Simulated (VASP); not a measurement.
# Ba33H64 (a cell with a defect) in VASP: single point with HSE06

Aim: the single point of Ba33H64 (a cell with a defect) with HSE06.

All numbers are computed with VASP 6.6.1; they aren't measurements. Logs are shortened: lines on timing, memory, paths and dates and some standing lists are left out, and cuts for length are marked.

### 1 The cell of the first run

The cell holds a defect, 97 atoms: a = 13.286 Å, b = 10.572 Å, c = 15.416 Å, α = 90.00°, β = 90.00°, γ = 51.07°.

### 2 Single point, HSE06

The input, POSCAR:

```
Ba33H64
1.0
   13.2856878139      0.0000000000      0.0000000000
    6.6428439069      8.2246963843      0.0000000000
    0.0000000000      0.0000000000     15.4160717153
Ba H
33 64
Direct
    0.0619432165      0.6406106639      0.1931267186
    0.3350560124      0.0944429188      0.1977833690
    0.1950638119      0.8697708477      0.2964704154
    0.4021244977      0.3767251315      0.2832127047
    0.0751094503      0.1199199913      0.0420579213
    0.3190234114      0.6205174618      0.0473279038
    0.1834271620      0.3912542613      0.4512455263
    0.4145127971      0.8769458398      0.4570667100
    0.0771993247      0.6243881991      0.7075303401
    0.3028145573      0.1253888629      0.7089910533
    0.1895650359      0.8724521687      0.7998541720
    0.4351097296      0.3658470941      0.8023256049
    0.0595552674      0.1419640993      0.5509902856
    0.3058110530      0.6247101482      0.5498035507
    0.1842755009      0.3707605423      0.9554596401
    0.4402829000      0.8620767709      0.9497203901
    0.5698844438      0.6004222481      0.1959155856
    0.8264726377      0.1274715055      0.1923167270
    0.6820548740      0.8760689097      0.3115802813
    1.0001203828      0.3509162917      0.2863663334
    0.5735818925      0.1175217399      0.0567402802
    0.8213137497      0.6211389178      0.0547913540
    0.6226033245      0.2917945024      0.4427256959
    0.9543464385      0.8921573016      0.4383166440
    0.5726526644      0.6214397004      0.6904690937
    0.8252200330      0.1175449079      0.6901127065
    0.6769731540      0.8788423697      0.8125348334
    0.9294056273      0.3830333258      0.8023939840
    0.5163234832      0.1095623466      0.5605630719
    0.8269884709      0.6660071666      0.5711833496
    0.6863147186      0.3688416260      0.9403213328
    0.9339059645      0.8761313094      0.9416189861
    0.7529574439      0.4687670945      0.4295518560
    0.2184451553      0.1038702391      0.3527190649
    0.4453860296      0.5852327389      0.3554805384
    0.0633752908      0.3753274618      0.1321615537
    0.3166597600      0.8562824480      0.1506280640
    0.1896964203      0.6313711313      0.3859979963
    0.4412280784      0.1110503568      0.3901781035
    0.0516071466      0.8763813628      0.0879551490
    0.3086115340      0.3706016300      0.1140776680
    0.2087659790      0.8795656061      0.4607730856
    0.4053659900      0.3637496919      0.4578414129
    0.0116177252      0.6321273552      0.0361665243
    0.2762875406      0.1112849808      0.0398550619
    0.1967305204      0.3701702546      0.2826579477
    0.4931732048      0.8364467870      0.2984332141
    0.0323004860      0.1234174670      0.2036881384
    0.2580266769      0.6329502096      0.2041732260
    0.1944566743      0.1243838288      0.8561732158
    0.4586532717      0.6112036862      0.8393189366
    0.0489090100      0.3903964037      0.6523464498
    0.3067291936      0.8679425492      0.6346418293
    0.2014469523      0.6206090460      0.8974536779
    0.4518170024      0.1192389445      0.9114307547
    0.0566254811      0.8847794890      0.5992208878
    0.2902570638      0.3822712409      0.6107762891
    0.2451547210      0.8648539446      0.9583293373
    0.4910974967      0.3648702353      0.9615183138
    0.0293167148      0.6517760466      0.5399433403
    0.2809304441      0.1363232257      0.5420850946
    0.2367107097      0.3698373298      0.7955377273
    0.4833167211      0.8659620001      0.7889637316
    0.0224596702      0.1297059336      0.7105238757
    0.2769914085      0.6189014057      0.7106489307
    0.7274067145      0.0829331750      0.3241472912
    0.9488724872      0.6443509275      0.3484884908
    0.5475704590      0.3647560464      0.1572086840
    0.8025319084      0.8614811018      0.1591877015
    0.6550794492      0.7666504536      0.4544531873
    0.9643080400      0.1641979263      0.3807989554
    0.5625617328      0.8508315573      0.1041370954
    0.8016290024      0.3773308820      0.0986102912
    0.7294696446      0.9739724027      0.4781653219
    0.9684666422      0.4096399396      0.4586710931
    0.5182164933      0.6093482849      0.0363046934
    0.7639471187      0.1237752680      0.0358884956
    0.7016276157      0.3588233302      0.3092148408
    0.9998368575      0.8849060143      0.2798068845
    0.5171718079      0.1057646631      0.2121142363
    0.7587601878      0.5838808597      0.2690377023
    0.7016284240      0.1267218225      0.8384156705
    0.9491864220      0.6286494993      0.8468972298
    0.5597544202      0.3222434988      0.6202338542
    0.8012360457      0.8807274627      0.6731434813
    0.7047790581      0.6219855969      0.9096950334
    0.9515025905      0.1262655926      0.9006263719
    0.5335371603      0.8671229859      0.6082235080
    0.8090073457      0.4308157327      0.5961961066
    0.7426431675      0.8705245378      0.9675689133
    0.9845738806      0.3796915670      0.9606844289
    0.5434357428      0.5719589941      0.5211892448
    0.8311055972      0.1822189900      0.5197247911
    0.7411257209      0.3697793656      0.7794138600
    0.9937451507      0.8827560206      0.7852255249
    0.4974289367      0.1172072950      0.7208098660
    0.7565599330      0.6403734151      0.7169365277
```

The input, INCAR.step1:

```
PREC = Accurate ; ENCUT = 520
EDIFF = 1E-5 ; ISMEAR = 0
SIGMA = 0.01 ; LREAL = Auto
LASPH = T ; NELM = 100
ALGO = Normal ; ISIF = 2
LWAVE = T ; LCHARG = F
GGA = PE ; NELECT = 392.0
NBANDS = 251 ; NCORE = 2
```

The input, INCAR.step2:

```
PREC = Accurate ; ENCUT = 520
EDIFF = 1E-7 ; ISMEAR = 0
SIGMA = 0.01 ; LREAL = Auto
LASPH = T ; NELM = 100
ALGO = Normal ; ISIF = 2
LWAVE = F ; LCHARG = F
GGA = PE ; LHFCALC = T
HFSCREEN = 0.2079 ; PRECFOCK = Fast
ISTART = 1 ; NELECT = 392.0
NBANDS = 251
```

The input, KPOINTS:

```
regular mesh
0
Gamma
  1 1 1
```

Potentials or basis: VASP PAW PBE potentials, release 64 (Ba_sv, H).

Started as:

```sh
$ cat potpaw_PBE.64/Ba_sv/POTCAR potpaw_PBE.64/H/POTCAR > POTCAR
$ cp INCAR.step1 INCAR
$ mpirun -np 8 vasp_gam > vasp.out
$ cp INCAR.step2 INCAR
$ mpirun -np 8 vasp_gam > vasp.out
```

OUTCAR:

```text
PREC = Accurate
   ENCUT = 520
   EDIFF = 1E-7
   ISMEAR = 0
   LREAL = Auto
   LASPH = T
   NELM = 100
   ISIF = 2
   GGA = PE
   LHFCALC = T
   HFSCREEN = 0.2079
   PRECFOCK = Fast
   ISTART = 1
   NELECT = 392.0

 ion  position               nearest neighbor table
   1  0.062  0.641  0.193-  44 2.53  79 2.54  49 2.56  46 2.62  69 2.74  67 2.81   4 3.78  20 3.91
                            22 3.95   6 3.98  18 4.01   3 4.11  15 4.29  24 4.32  32 4.34  19 4.38
   2  0.335  0.094  0.198-  80 2.51  45 2.53  46 2.62  47 2.66  37 2.78  34 2.81  20 3.72   4 3.84
                            21 3.98  19 4.04  17 4.07   5 4.07   3 4.12  16 4.28  15 4.38   8 4.40
   3  0.195  0.870  0.296-  79 2.51  49 2.52  42 2.55  48 2.57  37 2.72  34 2.82  24 3.76   8 3.86
                            20 4.01   4 4.09   1 4.11   2 4.12  18 4.15  17 4.18   6 4.35  14 4.40
   4  0.402  0.377  0.283-  49 2.44  80 2.50  68 2.69  43 2.69  46 2.77  23 3.48   1 3.78   7 3.82
                             2 3.84   3 4.09  21 4.13  19 4.16   6 4.18  17 4.36  14 4.60  18 4.69
   5  0.075  0.120  0.042-  58 2.53  91 2.53  48 2.55  45 2.62  87 2.70  15 3.97  18 3.99  16 4.05
                             2 4.07   6 4.11  22 4.13  20 4.25  11 4.25  28 4.29  32 4.32  31 4.36
   6  0.319  0.621  0.047-  58 2.52  49 2.53  59 2.55  76 2.58  54 2.79  17 3.94   1 3.98  16 4.07
                             5 4.11  21 4.14  31 4.16   4 4.18  15 4.26  12 4.32  32 4.33  11 4.34
   7  0.183  0.391  0.451-  61 2.55  60 2.56  46 2.60  75 2.74  43 2.78  38 2.78  57 2.81  20 3.73
                             4 3.82  29 3.84  14 4.01  30 4.12  24 4.13  13 4.18   8 4.25   9 4.39
   8  0.415  0.877  0.457-  61 2.50  47 2.59  70 2.63  34 2.70  92 2.71  42 2.72  88 2.78  29 3.82
                            33 3.83   3 3.86  13 3.95  14 4.01  25 4.19  19 4.20   7 4.25  10 4.39
   9  0.077  0.624  0.708-  95 2.51  62 2.53  65 2.62  60 2.63  83 2.72  57 2.77  30 3.72  14 3.89
[... 99 lines left out ...]
  84  0.560  0.322  0.620-  29 2.80
  85  0.801  0.881  0.673-  30 2.60  27 2.72  26 2.73
  86  0.705  0.622  0.910-  22 2.72
  87  0.952  0.126  0.901-   5 2.70
  88  0.534  0.867  0.608-  29 2.53  25 2.63   8 2.78
  89  0.809  0.431  0.596-  33 2.63  30 2.67
  90  0.743  0.871  0.968-  21 2.53  27 2.53  22 2.53  32 2.61
  91  0.985  0.380  0.961-  22 2.52   5 2.53  28 2.54  15 2.60
  92  0.543  0.572  0.521-  33 2.67   8 2.71  23 2.73  25 2.74
  93  0.831  0.182  0.520-  23 2.53  24 2.71  26 2.73
  94  0.741  0.370  0.779-  25 2.55  26 2.55  31 2.59  28 2.62
  95  0.994  0.883  0.785-   9 2.51  26 2.52  11 2.54  32 2.55
  96  0.497  0.117  0.721-  29 2.48  12 2.54  10 2.54  27 2.55
  97  0.757  0.640  0.717-  27 2.51  30 2.51  28 2.56  25 2.61

  LATTYP: Found a base centered orthorhombic cell.
 ALAT       =    13.2856878139
 B/A-ratio  =     1.2381288044
 C/A-ratio  =     1.1603517960

  Lattice vectors:

 A1 = (   6.6428439070,  -8.2246963843,   0.0000000000)
 A2 = (   6.6428439069,   8.2246963843,   0.0000000000)
 A3 = (   0.0000000000,   0.0000000000,  15.4160717153)

Analysis of symmetry for initial positions (statically):
=====================================================================
 Subroutine PRICEL returns:
 Original cell was already a primitive cell.

 Routine SETGRP: Setting up the symmetry group for a
 base centered orthorhombic supercell.

 Subroutine GETGRP returns: Found  1 space group operations
 (whereof  1 operations were pure point group operations)
 out of a pool of  8 trial point group operations.

The static configuration has the point symmetry C_1 .

[... 267 lines left out ...]
   ENCUT  =  520.0 eV  38.22 Ry    6.18 a.u.  24.70 19.66 28.66*2*pi/ulx,y,z
   NELM   =    100;   NELMIN=  2; NELMDL=  0     # of ELM steps
   EDIFF  = 0.1E-06   stopping-criterion for ELM
   LREAL  =      T    real-space projection
   EDIFFG = 0.1E-05   stopping-criterion for IOM
   NSW    =      0    number of steps for IOM
   IBRION =     -1    ionic relax: 0-MD 1-quasi-New 2-CG
   NFREE  =      0    steps in history (QN), initial steepest desc. (CG)
   ISIF   =      2    stress and relaxation
   ISYM   =      3    0-nonsym 1-usesym 2-fastsym
   POTIM  = 0.5000    time-step for ionic-motion
   TEBEG  =    0.0;   TEEND  =   0.0 temperature during run
   PSTRESS=    0.0 pullay stress
   NELECT =     392.0000    total number of electrons
   NUPDOWN=      -1.0000    fix difference up-down
   EMIN   =  10.00;   EMAX   =-10.00  energy-range for DOS
   EFERMI =   0.00;   METHOD = LEGACY
   ISMEAR =     0;   SIGMA  =   0.01  broadening in eV -4-tet -1-fermi 0-gaus
   EFERMI_NEDOS =   21; number of points for ismear=-14 and -15
   IALGO  =     38    algorithm
   IMIX   =      1    mixing-type and parameters
     AMIX     =   0.40;   BMIX     =  1.00
     AMIX_MAG =   1.60;   BMIX_MAG =  1.00
  volume/ion in A,a.u.               =      17.37       117.19
  Fermi-wavevector in a.u.,A,eV,Ry     =   1.006957  1.902873 13.795799  1.013963
  Thomas-Fermi vector in A             =   2.139732
   LORBIT       =      0    0 simple, 1 ext, 2 COOP (PROOUT), +10 PAW based schemes
   GGA     = PE    functional components
   LHFCALC =     T    Hartree Fock is set to
   PRECFOCK=fast      Normal, Fast or Accurate (Low or Medium for compatibility)
   ENCUT4O =  -1.0   cutoff for four orbital integrals eV
   NKREDX  =     1    reduce k-point grid by
   NKREDY  =     1    reduce k-point grid by
   NKREDZ  =     1    reduce k-point grid by
   AEXX    =    0.2500 exact exchange contribution
   HFSCREEN=    0.2079 screening length (either q_TF or 0.3 A-1)
   HFSCREENC=   0.2079 screening length for correlation (either q_TF or 0.3 A-1)
   ENCUTFOCK=  -1.0 apply spherical cutoff to Coloumb kernel
   IVDW    =     0    specifies the selected vdW correction
   LEPSILON=     F    determine dielectric tensor
   LRPA    =     F    only Hartree local field effects (RPA)
 non-spin polarized calculation
 Gauss-broadening in eV      SIGMA  =   0.01
  energy-cutoff  :      520.00
  volume of cell :     1684.53
 maximum number of plane-waves:     22718
 NGX is ok and might be reduce to    98
  NGX = 50; NGY = 40; NGZ = 60

 number of electron     392.0000000 magnetization

 Free energy of the ion-electron system (eV)
  ---------------------------------------------------
  ext. energy  EPLUGINS =         0.00000000
  ---------------------------------------------------
  free energy    TOTEN  =      -364.95944847 eV

  energy without entropy =     -364.95944847  energy(sigma->0) =     -364.95944847

 E-fermi :   0.0503     XC(G=0):  -7.2083

 val. band max:       -0.0011767052   @ k =   0.0000   0.0000   0.0000
 cond. band min:       3.2786284066   @ k =   0.0000   0.0000   0.0000
 fundamental gap:      3.2798051118
 Fermi energy:         0.0502836247

 k-point     1 :       0.0000    0.0000    0.0000
  band No.  band energies     occupation
      1     -28.7894      2.00000
      2     -28.5611      2.00000
      3     -28.3167      2.00000
      4     -28.2941      2.00000
      5     -28.2552      2.00000
      6     -28.2188      2.00000
[... 200 lines left out ...]
    207       4.0646      0.00000
    208       4.0992      0.00000
 [bands above 208 left out]

------------------------ aborting loop because EDIFF is reached ----------------------------------------

  FORCE on cell =-STRESS in cart. coord.  units (eV):
  Direction    XX          YY          ZZ          XY          YZ          ZX
  --------------------------------------------------------------------------------------
  -------------------------------------------------------------------------------------
  Total       22.3800002     20.2410720     17.3578866     -0.1203140      1.9298702     -1.0934508
  in kB       21.2859496     19.2515832     16.5093430     -0.1144324      1.8355281     -1.0399973
  external PRESSURE =      19.0156253 kB  Pullay stress =       0.0000000 kB

 VOLUME and BASIS-vectors are now :
 -----------------------------------------------------------------------------
  energy-cutoff  :      520.00
  volume of cell :     1684.53
      direct lattice vectors                 reciprocal lattice vectors
    13.285687814  0.000000000  0.000000000     0.075268967 -0.060792518  0.000000000
     6.642843907  8.224696384  0.000000000     0.000000000  0.121585035  0.000000000
     0.000000000  0.000000000 15.416071715     0.000000000  0.000000000  0.064867368

 POSITION                                       TOTAL-FORCE (eV/Angst)
 -----------------------------------------------------------------------------------
      5.07843      5.26883      2.97726        -0.028751     -0.004004     -0.012543
      5.07882      0.77676      3.04904        -0.027927     -0.015780      0.002578
      8.36931      7.15360      4.57041         0.045797      0.001748      0.007600
      7.84503      3.09845      4.36603         0.028225     -0.002345      0.008643
      1.79449      0.98631      0.64837        -0.030872     -0.002013      0.018059
      8.36045      5.10357      0.72961        -0.032515     -0.010625      0.003507
[... 89 lines left out ...]
      7.38728      0.96399     11.11206        -0.002506     -0.002698      0.009651
     14.30532      5.26688     11.05234        -0.003489     -0.002556      0.004777
 -----------------------------------------------------------------------------------
    total drift:                               -0.001740      0.001469     -0.027267

  FREE ENERGIE OF THE ION-ELECTRON SYSTEM (eV)
  ---------------------------------------------------
  free  energy   TOTEN  =      -364.9594484689 eV

  energy  without entropy=     -364.9594484689  energy(sigma->0) =     -364.95944847
```

Run time: 12 min. Hardware: 8 MPI ranks of AMD EPYC 7R13 (Zen 3), shared host; peak memory 1 GiB.

What came out:

```yaml
Free_energy: -364.9594 eV
Largest_force: 0.060 eV/Å
```

Forces on the atoms (eV/Å):
```
Ba  -0.029 -0.004 -0.013
Ba  -0.028 -0.016  0.003
Ba   0.046  0.002  0.008
Ba   0.028 -0.002  0.009
Ba  -0.031 -0.002  0.018
Ba  -0.033 -0.011  0.004
Ba  -0.009  0.015  0.008
Ba   0.005 -0.008 -0.019
Ba  -0.035 -0.009 -0.015
Ba  -0.050 -0.002  0.012
Ba   0.032  0.004 -0.004
Ba   0.037  0.006  0.003
Ba   0.024 -0.004  0.009
Ba   0.006  0.001  0.002
Ba   0.039  0.003 -0.004
Ba   0.034  0.003 -0.005
Ba  -0.002  0.000  0.000
Ba  -0.010  0.012 -0.017
Ba   0.014 -0.018 -0.008
Ba   0.004  0.013 -0.020
Ba  -0.024  0.002  0.002
Ba  -0.038 -0.004  0.046
Ba  -0.020 -0.015  0.013
Ba  -0.010 -0.004  0.025
Ba  -0.045 -0.017 -0.017
Ba  -0.042  0.014 -0.028
Ba   0.023  0.003  0.013
Ba   0.027 -0.001  0.000
Ba   0.051 -0.008 -0.008
Ba   0.010  0.023 -0.003
Ba   0.026  0.004 -0.004
Ba   0.022  0.003 -0.002
Ba   0.018  0.044 -0.007
H    0.007 -0.015 -0.009
H   -0.002  0.013 -0.022
H   -0.003  0.011 -0.007
H   -0.004  0.002  0.002
H    0.005 -0.004  0.006
H   -0.004 -0.011 -0.001
H    0.002  0.005 -0.011
H   -0.013  0.000 -0.024
H    0.002  0.007  0.001
H   -0.006  0.006  0.000
H    0.004  0.001 -0.010
H   -0.008 -0.004 -0.008
H    0.015  0.005 -0.001
H    0.007  0.007  0.001
H   -0.017 -0.003 -0.009
H   -0.002  0.010 -0.011
H    0.002  0.000 -0.011
H   -0.003 -0.005 -0.009
H   -0.001  0.000  0.008
H   -0.005 -0.002  0.017
H    0.003 -0.001  0.014
H    0.000 -0.004  0.016
H   -0.005 -0.006  0.000
H   -0.003  0.011  0.006
H    0.006  0.006  0.002
H    0.001 -0.001  0.006
H   -0.004  0.002 -0.002
H   -0.026  0.000  0.003
H    0.008  0.002  0.006
H    0.002  0.004 -0.007
H   -0.007 -0.003  0.012
H    0.004 -0.004  0.011
H   -0.012  0.005 -0.026
H   -0.005  0.014  0.000
H    0.006 -0.004  0.003
H   -0.003  0.000  0.006
H    0.002  0.002 -0.012
H   -0.002 -0.015  0.002
H   -0.005 -0.001 -0.010
H   -0.007  0.000 -0.004
H    0.005 -0.012  0.025
H    0.030  0.002  0.008
H   -0.003 -0.003 -0.005
H   -0.001 -0.003 -0.003
H    0.006 -0.006 -0.016
H   -0.004  0.001 -0.001
H    0.012 -0.019  0.006
H    0.000  0.007 -0.024
H   -0.004 -0.006 -0.007
H    0.002  0.001 -0.004
H    0.012  0.001  0.023
H   -0.007  0.013  0.006
H   -0.005 -0.006  0.002
H   -0.001 -0.003  0.007
H   -0.001 -0.014 -0.004
H   -0.012 -0.003  0.022
H    0.007  0.004 -0.003
H    0.001  0.000 -0.002
H   -0.003  0.009  0.002
H    0.002 -0.018  0.016
H    0.001 -0.002  0.008
H    0.003  0.003  0.001
H   -0.003 -0.003  0.010
H   -0.003 -0.003  0.005
```

Levels at points of the mesh, in eV from the Fermi level:
| k point | band 193 | band 194 | band 195 | band 196 | band 197 | band 198 | band 199 | band 200 |
| --- | --- | --- | --- | --- | --- | --- | --- | --- |
| (0.00, 0.00, 0.00) | -0.60 | -0.48 | -0.47 | -0.05 | 3.23 | 3.47 | 3.50 | 3.55 |

Caveat: the k points lie up to 0.61 Å⁻¹ apart; the cell carries a net charge on a neutralising background, which shifts energy and pressure; the cell is charged against a uniform background, so pressure and absolute levels hang on convention; the PAW data sets were made with another functional, which shifts forces and pressure a little; spin-orbit coupling is left out, which moves the levels of the heavy elements.
